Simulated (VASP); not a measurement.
# BaRhO3 (Pm-3m) in VASP: single point with PBEsol

Aim: the single point of BaRhO3 with PBEsol.

Everything below comes from runs of VASP 6.6.1. Logs are shortened: lines on timing, memory, paths and dates and some standing lists are left out, and cuts for length are marked.

### 1 The cell of the first run

The structure is cubic, space group Pm-3m (No. 221). Conventional cell: a = 4.094 Å, b = 4.094 Å, c = 4.094 Å, α = 90.00°, β = 90.00°, γ = 90.00°. Ba (site symmetry m-3m) has 12 O at 2.90 Å and 8 Rh at 3.55 Å within 3.8 Å. Rh (site symmetry m-3m) has 6 O at 2.05 Å within 2.7 Å. O (site symmetry 4/mmm) has 2 Rh at 2.05 Å within 2.7 Å.

### 2 Single point, PBEsol

Contents of INCAR:

```
SYSTEM = BaRhO3
PREC = Accurate
ENCUT = 1340
EDIFF = 1E-6
ISMEAR = -1
SIGMA = 0.1
LREAL = .FALSE.
LASPH = .TRUE.
NELM = 120
ALGO = Normal
ISIF = 2
LWAVE = .FALSE.
LCHARG = .TRUE.
GGA = PS
LELF = .TRUE.
LVHAR = .TRUE.
NBANDS = 30
GGA_COMPAT = .FALSE.
```

Contents of KPOINTS:

```
regular mesh
0
G
  6 6 6
  0 0 0
```

Contents of POSCAR:

```
BaRhO3
1.0
    4.0944550000      0.0000000000      0.0000000000
    0.0000000000      4.0944550000      0.0000000000
    0.0000000000      0.0000000000      4.0944550000
Ba Rh O
1 1 3
Direct
    0.0000000000      0.0000000000      0.0000000000
    0.5000000000      0.5000000000      0.5000000000
    0.5000000000      0.0000000000      0.5000000000
    0.0000000000      0.5000000000      0.5000000000
    0.5000000000      0.5000000000      0.0000000000
```

Potentials or basis: VASP PAW PBE potentials, release 64 (Ba_sv, Rh_sv_GW, O_h).

On the command line:

```
$ cat potpaw_PBE.64/Ba_sv/POTCAR potpaw_PBE.64/Rh_sv_GW/POTCAR potpaw_PBE.64/O_h/POTCAR > POTCAR
$ mpirun -np 1 vasp_std > vasp.out
```

OUTCAR:

```text
SYSTEM = BaRhO3
   PREC = Accurate
   ENCUT = 1340
   EDIFF = 1E-6
   ISMEAR = -1
   LREAL = .FALSE.
   LASPH = .TRUE.
   NELM = 120
   ISIF = 2
   GGA = PS

 ion  position               nearest neighbor table
   1  0.000  0.000  0.000-   3 2.90   4 2.90   5 2.90   3 2.90   4 2.90   4 2.90   5 2.90   4 2.90
                             3 2.90   5 2.90   3 2.90   5 2.90   2 3.55   2 3.55   2 3.55   2 3.55
   2  0.500  0.500  0.500-   3 2.05   4 2.05   5 2.05   5 2.05   3 2.05   4 2.05   1 3.55   1 3.55
                             1 3.55   1 3.55   1 3.55   1 3.55   1 3.55   1 3.55
   3  0.500  0.000  0.500-   2 2.05   2 2.05   1 2.90   1 2.90   1 2.90   1 2.90
   4  0.000  0.500  0.500-   2 2.05   2 2.05   1 2.90   1 2.90   1 2.90   1 2.90
   5  0.500  0.500  0.000-   2 2.05   2 2.05   1 2.90   1 2.90   1 2.90   1 2.90

  LATTYP: Found a simple cubic cell.
 ALAT       =     4.0944550000

  Lattice vectors:

 A1 = (   4.0944550000,   0.0000000000,   0.0000000000)
 A2 = (   0.0000000000,   4.0944550000,   0.0000000000)
 A3 = (   0.0000000000,   0.0000000000,   4.0944550000)

Analysis of symmetry for initial positions (statically):
=====================================================================
 Subroutine PRICEL returns:
 Original cell was already a primitive cell.

 Routine SETGRP: Setting up the symmetry group for a
 simple cubic supercell.

 Subroutine GETGRP returns: Found 48 space group operations
 (whereof 48 operations were pure point group operations)
 out of a pool of 48 trial point group operations.

The static configuration has the point symmetry O_h .

Analysis of symmetry for dynamics (positions and initial velocities):
=====================================================================
 Subroutine PRICEL returns:
 Original cell was already a primitive cell.

 Routine SETGRP: Setting up the symmetry group for a
 simple cubic supercell.

 Subroutine GETGRP returns: Found 48 space group operations
 (whereof 48 operations were pure point group operations)
 out of a pool of 48 trial point group operations.

The dynamic configuration has the point symmetry O_h .

 Subroutine INISYM returns: Found 48 space group operations
 (whereof 48 operations are pure point group operations),
 and found     1 'primitive' translations

----------------------------------------------------------------------------------------

                                     Primitive cell

  volume of cell :      68.6417

  direct lattice vectors                    reciprocal lattice vectors
     4.094455000  0.000000000  0.000000000     0.244232749  0.000000000  0.000000000
     0.000000000  4.094455000  0.000000000     0.000000000  0.244232749  0.000000000
     0.000000000  0.000000000  4.094455000     0.000000000  0.000000000  0.244232749

  length of vectors
     4.094455000  4.094455000  4.094455000     0.244232749  0.244232749  0.244232749

  position of ions in fractional coordinates (direct lattice)
     0.000000000  0.000000000  0.000000000
     0.500000000  0.500000000  0.500000000
     0.500000000  0.000000000  0.500000000
     0.000000000  0.500000000  0.500000000
     0.500000000  0.500000000  0.000000000

  ion indices of the primitive-cell ions
   primitive index   ion index
                 1           1
                 2           2
                 3           3
                 4           4
                 5           5

----------------------------------------------------------------------------------------

 KPOINTS: regular mesh

Automatic generation of k-mesh.
 Grid dimensions read from file:
 generate k-points for:    6    6    6

 Generating k-lattice:

  Cartesian coordinates                     Fractional coordinates (reciprocal lattice)
     0.040705458  0.000000000  0.000000000     0.166666667  0.000000000  0.000000000
     0.000000000  0.040705458  0.000000000     0.000000000  0.166666667  0.000000000
     0.000000000  0.000000000  0.040705458     0.000000000  0.000000000  0.166666667

  Length of vectors
     0.040705458  0.040705458  0.040705458

  Shift w.r.t. Gamma in fractional coordinates (k-lattice)
     0.000000000  0.000000000  0.000000000

 Subroutine IBZKPT returns following result:
 ===========================================

 Found     20 irreducible k-points:

 Following reciprocal coordinates:
            Coordinates               Weight
  0.000000  0.000000  0.000000      1.000000
  0.166667  0.000000  0.000000      6.000000
  0.333333  0.000000  0.000000      6.000000
  0.500000  0.000000  0.000000      3.000000
  0.166667  0.166667  0.000000     12.000000
  0.333333  0.166667  0.000000     24.000000
[... 12 lines left out ...]
  0.500000  0.500000  0.333333      6.000000
  0.500000  0.500000  0.500000      1.000000
   k-points           NKPTS =     20   k-points in BZ     NKDIM =     20   number of bands    NBANDS=     30
   number of dos      NEDOS =    301   number of ions     NIONS =      5
   total plane-waves  NPLWV = 125000
   dimension x,y,z NGX =    50 NGY =   50 NGZ =   50
   dimension x,y,z NGXF=   100 NGYF=  100 NGZF=  100
   ions per type =               1   1   3
   NGX,Y,Z   is equivalent  to a cutoff of  20.30, 20.30, 20.30 a.u.
   NGXF,Y,Z  is equivalent  to a cutoff of  40.60, 40.60, 40.60 a.u.
 SYSTEM =  BaRhO3
   PREC   = accura    normal or accurate (medium, high low for compatibility)
   ISTART =      0    job   : 0-new  1-cont  2-samecut
   ICHARG =      2    charge: 1-file 2-atom 10-const
   ISPIN  =      1    spin polarized calculation?
   LNONCOLLINEAR =      F non collinear calculations
   LSORBIT =      F    spin-orbit coupling
   LASPH  =      T    aspherical Exc in radial PAW
   ENCUT  = 1340.0 eV  98.49 Ry    9.92 a.u.  12.22 12.22 12.22*2*pi/ulx,y,z
   NELM   =    120;   NELMIN=  2; NELMDL= -5     # of ELM steps
   EDIFF  = 0.1E-05   stopping-criterion for ELM
   LREAL  =      F    real-space projection
[... 7 lines left out ...]
   TEBEG  =    0.0;   TEEND  =   0.0 temperature during run
   PSTRESS=    0.0 pullay stress
   NELECT =      45.0000    total number of electrons
   NUPDOWN=      -1.0000    fix difference up-down
   EMIN   =  10.00;   EMAX   =-10.00  energy-range for DOS
   EFERMI =   0.00;   METHOD = LEGACY
   ISMEAR =    -1;   SIGMA  =   0.10  broadening in eV -4-tet -1-fermi 0-gaus
   EFERMI_NEDOS =   21; number of points for ismear=-14 and -15
   IALGO  =     38    algorithm
   IMIX   =      4    mixing-type and parameters
     AMIX     =   0.40;   BMIX     =  1.00
     AMIX_MAG =   1.60;   BMIX_MAG =  1.00
  volume/ion in A,a.u.               =      13.73        92.64
  Fermi-wavevector in a.u.,A,eV,Ry     =   1.422164  2.687500 27.518455  2.022549
  Thomas-Fermi vector in A             =   2.542896
   LORBIT       =      0    0 simple, 1 ext, 2 COOP (PROOUT), +10 PAW based schemes
   GGA     = PS    functional components
   LHFCALC =     F    Hartree Fock is set to
   AEXX    =    0.0000 exact exchange contribution
   IVDW    =     0    specifies the selected vdW correction
   LEPSILON=     F    determine dielectric tensor
   LRPA    =     F    only Hartree local field effects (RPA)
 non-spin polarized calculation
  energy-cutoff  :     1340.00
  volume of cell :       68.64
 maximum number of plane-waves:      7689
 NGX is ok and might be reduce to    50
   NGX = 25   NGY = 25   NGZ = 25

 number of electron      45.0000003 magnetization

 Free energy of the ion-electron system (eV)
  ---------------------------------------------------
  ext. energy  EPLUGINS =         0.00000000
  ---------------------------------------------------
  free energy    TOTEN  =       -33.05985217 eV

  energy without entropy =      -32.86951483  energy(sigma->0) =      -32.96468350

 E-fermi :   4.4097     XC(G=0): -11.4746

 val. band max:        4.4004542266   @ k =   0.5000   0.1667   0.0000
 cond. band min:       4.4459660071   @ k =   0.5000   0.5000   0.1667
 fundamental gap:      0.0455117805
 Fermi energy:         4.4096784230

 k-point     1 :       0.0000    0.0000    0.0000
  band No.  band energies     occupation
      1     -75.0728      2.00000
      2     -42.9332      2.00000
      3     -42.9332      2.00000
      4     -42.9332      2.00000
      5     -21.3478      2.00000
      6     -13.5485      2.00000
[... 22 lines left out ...]
     29      11.6726      0.00000
     30      11.6726      0.00000

 k-point     2 :       0.1667    0.0000    0.0000
  band No.  band energies     occupation
      1     -75.0728      2.00000
      2     -42.9346      2.00000
      3     -42.9331      2.00000
      4     -42.9331      2.00000
      5     -21.3269      2.00000
      6     -13.5466      2.00000
[... 22 lines left out ...]
     29      11.6241      0.00000
     30      11.9386      0.00000

 k-point     3 :       0.3333    0.0000    0.0000
  band No.  band energies     occupation
      1     -75.0728      2.00000
      2     -42.9376      2.00000
      3     -42.9330      2.00000
      4     -42.9330      2.00000
      5     -21.2846      2.00000
      6     -13.6051      2.00000
[... 22 lines left out ...]
     29      12.0611      0.00000
     30      12.4299      0.00000

 k-point     4 :       0.5000    0.0000    0.0000
  band No.  band energies     occupation
      1     -75.0727      2.00000
      2     -42.9390      2.00000
      3     -42.9329      2.00000
      4     -42.9329      2.00000
      5     -21.2630      2.00000
      6     -13.6550      2.00000
[... 484 lines left out ...]
     29      12.2786      0.00000
     30      13.1272      0.00000

 k-point    19 :       0.5000    0.5000    0.3333
  band No.  band energies     occupation
      1     -75.0726      2.00000
      2     -42.9384      2.00000
      3     -42.9384      2.00000
      4     -42.9369      2.00000
      5     -21.1642      2.00000
      6     -12.8096      2.00000
[... 22 lines left out ...]
     29      12.6231      0.00000
     30      13.5496      0.00000

 k-point    20 :       0.5000    0.5000    0.5000
  band No.  band energies     occupation
      1     -75.0726      2.00000
      2     -42.9384      2.00000
      3     -42.9384      2.00000
      4     -42.9384      2.00000
      5     -21.1515      2.00000
      6     -12.6792      2.00000
[... 22 lines left out ...]
     29      13.4174      0.00000
     30      13.4174      0.00000

------------------------ aborting loop because EDIFF is reached ----------------------------------------

  FORCE on cell =-STRESS in cart. coord.  units (eV):
  Direction    XX          YY          ZZ          XY          YZ          ZX
  --------------------------------------------------------------------------------------
  -------------------------------------------------------------------------------------
  Total       -4.1361656     -4.1361656     -4.1361656      0.0000000      0.0000000      0.0000000
  in kB      -96.5428669    -96.5428669    -96.5428669      0.0000000      0.0000000      0.0000000
  external PRESSURE =     -96.5428669 kB  Pullay stress =       0.0000000 kB

 VOLUME and BASIS-vectors are now :
 -----------------------------------------------------------------------------
  energy-cutoff  :     1340.00
  volume of cell :       68.64
      direct lattice vectors                 reciprocal lattice vectors
     4.094455000  0.000000000  0.000000000     0.244232749  0.000000000  0.000000000
     0.000000000  4.094455000  0.000000000     0.000000000  0.244232749  0.000000000
     0.000000000  0.000000000  4.094455000     0.000000000  0.000000000  0.244232749

 POSITION                                       TOTAL-FORCE (eV/Angst)
 -----------------------------------------------------------------------------------
      0.00000      0.00000      0.00000         0.000000      0.000000      0.000000
      2.04723      2.04723      2.04723         0.000000      0.000000      0.000000
      2.04723      0.00000      2.04723         0.000000      0.000000      0.000000
      0.00000      2.04723      2.04723         0.000000      0.000000      0.000000
      2.04723      2.04723      0.00000         0.000000      0.000000      0.000000
 -----------------------------------------------------------------------------------
    total drift:                                0.000000     -0.000000      0.000000

  FREE ENERGIE OF THE ION-ELECTRON SYSTEM (eV)
  ---------------------------------------------------
  free  energy   TOTEN  =       -33.0598521709 eV

  energy  without entropy=      -32.8695148318  energy(sigma->0) =      -32.96468350
```

It took 2.9 min on 1 thread of AMD EPYC 7R43 (Zen 3), shared host; peak memory 0.44 GiB.

What came out:

- Free energy: -33.0599 eV
- Pressure: -9.7 GPa
- Band gap on the k mesh: zero (an odd number of electrons rules out a gap without spin polarisation)

Caveat: the cell stands under tension; the PAW data sets were made with another functional, which shifts forces and pressure a little; spin-orbit coupling is left out, which moves the levels of the heavy elements; an odd number of electrons without spin polarisation forces a metal; a magnetic or distorted state may lie lower.

The gap in the log of VASP goes by the Fermi energy; the results here count the filled bands.